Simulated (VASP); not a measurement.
# LaAg (Pm-3m) in VASP: further runs, part 2 of 2

VASP 6.6.1.

## Step 5: Single point, PBEsol

This run uses another cell than the first one, of 27.64 Å³/atom, 1.061 times its volume.

The input, INCAR:

```
PREC     = Accurate       # precision mode
ENCUT    = 520            # plane-wave cutoff, eV
EDIFF    = 1E-6           # SCF threshold, eV
ISMEAR   = 1              # smearing method
SIGMA    = 0.1            # smearing width, eV
LREAL    = F              # projectors in reciprocal space
LASPH    = T              # aspherical terms in the spheres
NELM     = 60             # most SCF steps
ALGO     = Normal         # electronic algorithm
ISIF     = 2              # what is computed and relaxed
LWAVE    = F              # write WAVECAR
LCHARG   = F              # write CHGCAR
GGA      = PS             # functional
NBANDS   = 18             # bands
```

The input, KPOINTS:

```
Automatic mesh
0
Gamma
  8 8 8
```

The input, POSCAR:

```
LaAg
1.0
    3.8094793584      0.0000000000      0.0000000000
    0.0000000000      3.8094793584      0.0000000000
    0.0000000000      0.0000000000      3.8094793584
La Ag
1 1
Direct
    0.5000000000      0.5000000000      0.5000000000
    0.0000000000      0.0000000000      0.0000000000
```

Potentials or basis: VASP PAW PBE potentials, release 64 (La, Ag).

Launch:

```console
$ cat potpaw_PBE.64/La/POTCAR potpaw_PBE.64/Ag/POTCAR > POTCAR
$ mpirun -np 1 vasp_std > vasp.out
```

OUTCAR:

```text
PREC = Accurate
   ENCUT = 520
   EDIFF = 1E-6
   ISMEAR = 1
   LREAL = F
   LASPH = T
   NELM = 60
   ISIF = 2
   GGA = PS

 ion  position               nearest neighbor table
   1  0.500  0.500  0.500-   2 3.30   2 3.30   2 3.30   2 3.30   2 3.30   2 3.30   2 3.30   2 3.30

   2  0.000  0.000  0.000-   1 3.30   1 3.30   1 3.30   1 3.30   1 3.30   1 3.30   1 3.30   1 3.30

  LATTYP: Found a simple cubic cell.
 ALAT       =     3.8094793584

  Lattice vectors:

 A1 = (   3.8094793584,   0.0000000000,   0.0000000000)
 A2 = (   0.0000000000,   3.8094793584,   0.0000000000)
 A3 = (   0.0000000000,   0.0000000000,   3.8094793584)

Analysis of symmetry for initial positions (statically):
=====================================================================
 Subroutine PRICEL returns:
 Original cell was already a primitive cell.

 Routine SETGRP: Setting up the symmetry group for a
 simple cubic supercell.

 Subroutine GETGRP returns: Found 48 space group operations
 (whereof 48 operations were pure point group operations)
 out of a pool of 48 trial point group operations.

[... 156 lines left out ...]
  ext. energy  EPLUGINS =         0.00000000
  ---------------------------------------------------
  free energy    TOTEN  =        -9.09165649 eV

  energy without entropy =       -9.09366835  energy(sigma->0) =       -9.09232711

 E-fermi :   7.8727     XC(G=0): -10.4662

 val. band max:        7.7864756846   @ k =   0.3750   0.0000   0.0000
 cond. band min:       7.8748412151   @ k =   0.5000   0.3750   0.0000
 fundamental gap:      0.0883655305
 Fermi energy:         7.8726703719

 k-point     1 :       0.0000    0.0000    0.0000
  band No.  band energies     occupation
      1     -25.2568      2.00000
      2      -8.6178      2.00000
      3      -8.6178      2.00000
      4      -8.6178      2.00000
      5       2.6572      2.00000
      6       2.6745      2.00000
[... 481 lines left out ...]
      5       2.8661      2.00000
      6       2.9050      2.00000
[... 10 lines left out ...]
     17       9.7387     -0.00000
     18       9.8374     -0.00000

 [... further k-points ...]
[... 5 lines left out ...]
  --------------------------------------------------------------------------------------
  -------------------------------------------------------------------------------------
  Total       -0.9002221     -0.9002221     -0.9002221     -0.0000000      0.0000000     -0.0000000
  in kB      -26.0893575    -26.0893575    -26.0893575     -0.0000000      0.0000000     -0.0000000
  external PRESSURE =     -26.0893575 kB  Pullay stress =       0.0000000 kB

 VOLUME and BASIS-vectors are now :
 -----------------------------------------------------------------------------
  energy-cutoff  :      520.00
  volume of cell :       55.28
      direct lattice vectors                 reciprocal lattice vectors
     3.809479358  0.000000000  0.000000000     0.262503063  0.000000000  0.000000000
     0.000000000  3.809479358  0.000000000     0.000000000  0.262503063  0.000000000
     0.000000000  0.000000000  3.809479358     0.000000000  0.000000000  0.262503063

 POSITION                                       TOTAL-FORCE (eV/Angst)
 -----------------------------------------------------------------------------------
      1.90474      1.90474      1.90474         0.000000      0.000000      0.000000
      0.00000      0.00000      0.00000         0.000000      0.000000      0.000000
 -----------------------------------------------------------------------------------
    total drift:                               -0.000000      0.000000      0.000000

  FREE ENERGIE OF THE ION-ELECTRON SYSTEM (eV)
  ---------------------------------------------------
  free  energy   TOTEN  =        -9.0916564898 eV

  energy  without entropy=       -9.0936683534  energy(sigma->0) =       -9.09232711
```

Wall time 24 s (1 thread of Intel Xeon Platinum 8488C (Sapphire Rapids), shared host); peak memory 0.19 GiB.

Results:

```yaml
Free_energy: -9.0917 eV
Pressure: -2.6 GPa
Band_gap_on_the_k_mesh: none (metal or under the smearing width)
```

Caveat: the PAW data sets were made with another functional, which shifts forces and pressure a little. Spin-orbit coupling is left out, which matters for the levels of La.

## Step 6: Single point, PBEsol

This run uses another cell than the first one, of 28.17 Å³/atom, 1.082 times its volume.

The input, INCAR:

```
ALGO     = Normal         # electronic algorithm
EDIFF    = 1E-7           # SCF threshold, eV
ENCUT    = 520            # plane-wave cutoff, eV
GGA      = PS             # functional
ISIF     = 2              # what is computed and relaxed
ISMEAR   = 1              # smearing method
LASPH    = True           # aspherical terms in the spheres
LCHARG   = False          # write CHGCAR
LREAL    = False          # projectors in reciprocal space
LWAVE    = False          # write WAVECAR
NBANDS   = 18             # bands
NELM     = 100            # most SCF steps
PREC     = Accurate       # precision mode
SIGMA    = 0.1            # smearing width, eV
```

The input, KPOINTS:

```
k-points
0
Gamma
  8 8 8
```

The input, POSCAR:

```
LaAg
1.0
    3.8337442123      0.0000000000      0.0000000000
    0.0000000000      3.8337442123      0.0000000000
    0.0000000000      0.0000000000      3.8337442123
La Ag
1 1
Direct
    0.5000000000      0.5000000000      0.5000000000
    0.0000000000      0.0000000000      0.0000000000
```

Potentials or basis: VASP PAW PBE potentials, release 64 (La, Ag).

Launch:

```console
$ cat potpaw_PBE.64/La/POTCAR potpaw_PBE.64/Ag/POTCAR > POTCAR
$ mpirun -np 1 vasp_std > vasp.out
```

OUTCAR:

```text
EDIFF = 1E-7
   ENCUT = 520
   GGA = PS
   ISIF = 2
   ISMEAR = 1
   LASPH = True
   LREAL = False
   NELM = 100
   PREC = Accurate

 ion  position               nearest neighbor table
   1  0.500  0.500  0.500-   2 3.32   2 3.32   2 3.32   2 3.32   2 3.32   2 3.32   2 3.32   2 3.32

   2  0.000  0.000  0.000-   1 3.32   1 3.32   1 3.32   1 3.32   1 3.32   1 3.32   1 3.32   1 3.32

  LATTYP: Found a simple cubic cell.
 ALAT       =     3.8337442123

  Lattice vectors:

 A1 = (   3.8337442123,   0.0000000000,   0.0000000000)
 A2 = (   0.0000000000,   3.8337442123,   0.0000000000)
 A3 = (   0.0000000000,   0.0000000000,   3.8337442123)

Analysis of symmetry for initial positions (statically):
=====================================================================
 Subroutine PRICEL returns:
 Original cell was already a primitive cell.

 Routine SETGRP: Setting up the symmetry group for a
 simple cubic supercell.

 Subroutine GETGRP returns: Found 48 space group operations
 (whereof 48 operations were pure point group operations)
 out of a pool of 48 trial point group operations.

The static configuration has the point symmetry O_h .

Analysis of symmetry for dynamics (positions and initial velocities):
=====================================================================
 Subroutine PRICEL returns:
 Original cell was already a primitive cell.

 Routine SETGRP: Setting up the symmetry group for a
 simple cubic supercell.

 Subroutine GETGRP returns: Found 48 space group operations
 (whereof 48 operations were pure point group operations)
 out of a pool of 48 trial point group operations.

The dynamic configuration has the point symmetry O_h .

 Subroutine INISYM returns: Found 48 space group operations
 (whereof 48 operations are pure point group operations),
 and found     1 'primitive' translations

----------------------------------------------------------------------------------------

[... 111 lines left out ...]
     AMIX     =   0.40;   BMIX     =  1.00
     AMIX_MAG =   1.60;   BMIX_MAG =  1.00
  volume/ion in A,a.u.               =      28.17       190.12
  Fermi-wavevector in a.u.,A,eV,Ry     =   1.196536  2.261126 19.479453  1.431699
  Thomas-Fermi vector in A             =   2.332474
   LORBIT       =      0    0 simple, 1 ext, 2 COOP (PROOUT), +10 PAW based schemes
   GGA     = PS    functional components
   LHFCALC =     F    Hartree Fock is set to
   AEXX    =    0.0000 exact exchange contribution
   IVDW    =     0    specifies the selected vdW correction
   LEPSILON=     F    determine dielectric tensor
   LRPA    =     F    only Hartree local field effects (RPA)
 non-spin polarized calculation
 Methfessel and Paxton  Order N= 1 SIGMA  =   0.10
  energy-cutoff  :      520.00
  volume of cell :       56.35
 maximum number of plane-waves:      1568
 NGX is ok and might be reduce to    30
   NGX = 15   NGY = 15   NGZ = 15

 number of electron      21.9999994 magnetization

 Free energy of the ion-electron system (eV)
  ---------------------------------------------------
  ext. energy  EPLUGINS =         0.00000000
  ---------------------------------------------------
  free energy    TOTEN  =        -9.07176027 eV

  energy without entropy =       -9.07354350  energy(sigma->0) =       -9.07235468

 E-fermi :   7.6686     XC(G=0): -10.3766

 val. band max:        7.6578704625   @ k =   0.5000   0.3750   0.0000
 cond. band min:       7.6940423818   @ k =   0.2500   0.0000   0.0000
 fundamental gap:      0.0361719193
 Fermi energy:         7.6686349111

 k-point     1 :       0.0000    0.0000    0.0000
  band No.  band energies     occupation
      1     -25.4990      2.00000
      2      -8.8688      2.00000
      3      -8.8688      2.00000
      4      -8.8688      2.00000
      5       2.5061      2.00000
      6       2.5480      2.00000
[... 481 lines left out ...]
      5       2.7231      2.00000
      6       2.7720      2.00000
[... 10 lines left out ...]
     17       9.4782     -0.00000
     18       9.5760     -0.00000

 [... further k-points ...]

------------------------ aborting loop because EDIFF is reached ----------------------------------------

  FORCE on cell =-STRESS in cart. coord.  units (eV):
  Direction    XX          YY          ZZ          XY          YZ          ZX
  --------------------------------------------------------------------------------------
  -------------------------------------------------------------------------------------
  Total       -1.2130626     -1.2130626     -1.2130626      0.0000000      0.0000000      0.0000000
  in kB      -34.4924767    -34.4924767    -34.4924767      0.0000000      0.0000000      0.0000000
  external PRESSURE =     -34.4924767 kB  Pullay stress =       0.0000000 kB

 VOLUME and BASIS-vectors are now :
 -----------------------------------------------------------------------------
  energy-cutoff  :      520.00
  volume of cell :       56.35
      direct lattice vectors                 reciprocal lattice vectors
     3.833744212  0.000000000  0.000000000     0.260841607  0.000000000  0.000000000
     0.000000000  3.833744212  0.000000000     0.000000000  0.260841607  0.000000000
     0.000000000  0.000000000  3.833744212     0.000000000  0.000000000  0.260841607

 POSITION                                       TOTAL-FORCE (eV/Angst)
 -----------------------------------------------------------------------------------
      1.91687      1.91687      1.91687         0.000000      0.000000      0.000000
      0.00000      0.00000      0.00000         0.000000      0.000000      0.000000
 -----------------------------------------------------------------------------------
    total drift:                                0.000000     -0.000000     -0.000000

  FREE ENERGIE OF THE ION-ELECTRON SYSTEM (eV)
  ---------------------------------------------------
  free  energy   TOTEN  =        -9.0717602699 eV

  energy  without entropy=       -9.0735434971  energy(sigma->0) =       -9.07235468
```

OSZICAR:

```text
N       E                     dE             d eps       ncg     rms          rms(c)
DAV:   1     0.164866981497E+03    0.16487E+03   -0.90263E+03  1356   0.171E+03
DAV:   2     0.127267254114E+02   -0.15214E+03   -0.14249E+03  1508   0.243E+02
DAV:   3    -0.843367382850E+01   -0.21160E+02   -0.19994E+02  1834   0.114E+02
DAV:   4    -0.991227929367E+01   -0.14786E+01   -0.14602E+01  2288   0.273E+01
DAV:   5    -0.995790591204E+01   -0.45627E-01   -0.45524E-01  1776   0.377E+00    0.655E+00
DAV:   6    -0.922211020038E+01    0.73580E+00   -0.98469E+00  1958   0.234E+01    0.404E+00
DAV:   7    -0.909332155008E+01    0.12879E+00   -0.92866E-01  2010   0.725E+00    0.123E+00
DAV:   8    -0.907596960644E+01    0.17352E-01   -0.14433E-01  2112   0.250E+00    0.498E-01
DAV:   9    -0.907181550819E+01    0.41541E-02   -0.17014E-02  2050   0.107E+00    0.130E-01
DAV:  10    -0.907171439329E+01    0.10111E-03   -0.17836E-03  2208   0.344E-01    0.299E-02
DAV:  11    -0.907174103064E+01   -0.26637E-04   -0.12854E-04  2218   0.645E-02    0.221E-02
DAV:  12    -0.907175894988E+01   -0.17919E-04   -0.10672E-04  1940   0.712E-02    0.107E-02
DAV:  13    -0.907175902731E+01   -0.77436E-07   -0.19668E-05  2326   0.354E-02    0.567E-03
DAV:  14    -0.907176032680E+01   -0.12995E-05   -0.10909E-05  1566   0.192E-02    0.232E-03
DAV:  15    -0.907176027590E+01    0.50899E-07   -0.22541E-06  2432   0.111E-02    0.120E-03
DAV:  16    -0.907176026990E+01    0.60013E-08   -0.19793E-07  1502   0.310E-03
   1 F= -.90717603E+01 E0= -.90723547E+01  d E =0.178323E-02
```

stdout:

```text
POSCAR found type information on POSCAR LaAg
 POSCAR found :  2 types and       2 ions
 scaLAPACK will be used
 -----------------------------------------------------------------------------
|                                                                             |
|                                                                             |
|     You enforced a specific xc type in the INCAR file but a different       |
|     I HOPE YOU KNOW WHAT YOU ARE DOING!                                     |
|                                                                             |
 -----------------------------------------------------------------------------

 LDA part: xc-table for (Slater+PW92), standard interpolation
 POSCAR, INCAR and KPOINTS ok, starting setup
 FFT: planning ... GRIDC
 FFT: planning ... GRID_SOFT
 FFT: planning ... GRID
 WAVECAR not read
 entering main loop
```

It took 38 s on 1 thread of Intel Xeon Platinum 8488C (Sapphire Rapids), shared host; peak memory 0.21 GiB.

Results:

* Free energy: -9.0718 eV
* Pressure: -3.4 GPa
* Band gap on the k mesh: none (metal or under the smearing width)

Levels at points of the mesh, in eV from the Fermi level:
```csv
k point,band 7,band 8,band 9,band 10,band 11,band 12,band 13,band 14,band 15,band 16
"(0.00, 0.00, 0.00)",-5.12,-4.54,-4.54,-4.54,0.14,0.14,1.53,1.53,1.53,1.56
"(0.50, 0.00, 0.00)",-4.56,-4.54,-4.49,-2.23,-1.84,-0.11,1.33,1.33,1.51,1.52
"(0.50, 0.50, 0.00)",-4.81,-4.81,-4.19,-2.56,0.78,0.83,0.83,1.53,1.53,1.53
"(0.50, 0.50, 0.50)",-4.62,-4.17,-4.17,-1.60,-1.60,-1.60,0.09,1.57,1.57,1.57
```

Caveat: the PAW data sets were made with another functional, which shifts forces and pressure a little. The run has no spin-orbit coupling, so splittings on La are missing.

## Step 7: Overview

```tsv
cell	gap on the mesh (eV)	pressure (GPa)
Pm-3m, 26.05 Å³/atom	none	0.6
Pm-3m, 26.58 Å³/atom	none	-0.5
Pm-3m, 27.11 Å³/atom	none	-1.6
Pm-3m, 27.64 Å³/atom	none	-2.6
Pm-3m, 28.17 Å³/atom	none	-3.4
```

Alike in all rows: task single point; level PBEsol; potentials or basis VASP PAW PBE potentials, release 64 (La, Ag); no spin polarisation; k mesh 8 × 8 × 8; cutoff (eV) 520; smearing methfessel-paxton 0.1 eV.

Every run on the cell as given and a fine mesh finds a metal.

Caveats: the PAW data sets were made with another functional, which shifts forces and pressure a little.

Absolute energies hang on the potentials; compare differences alone.
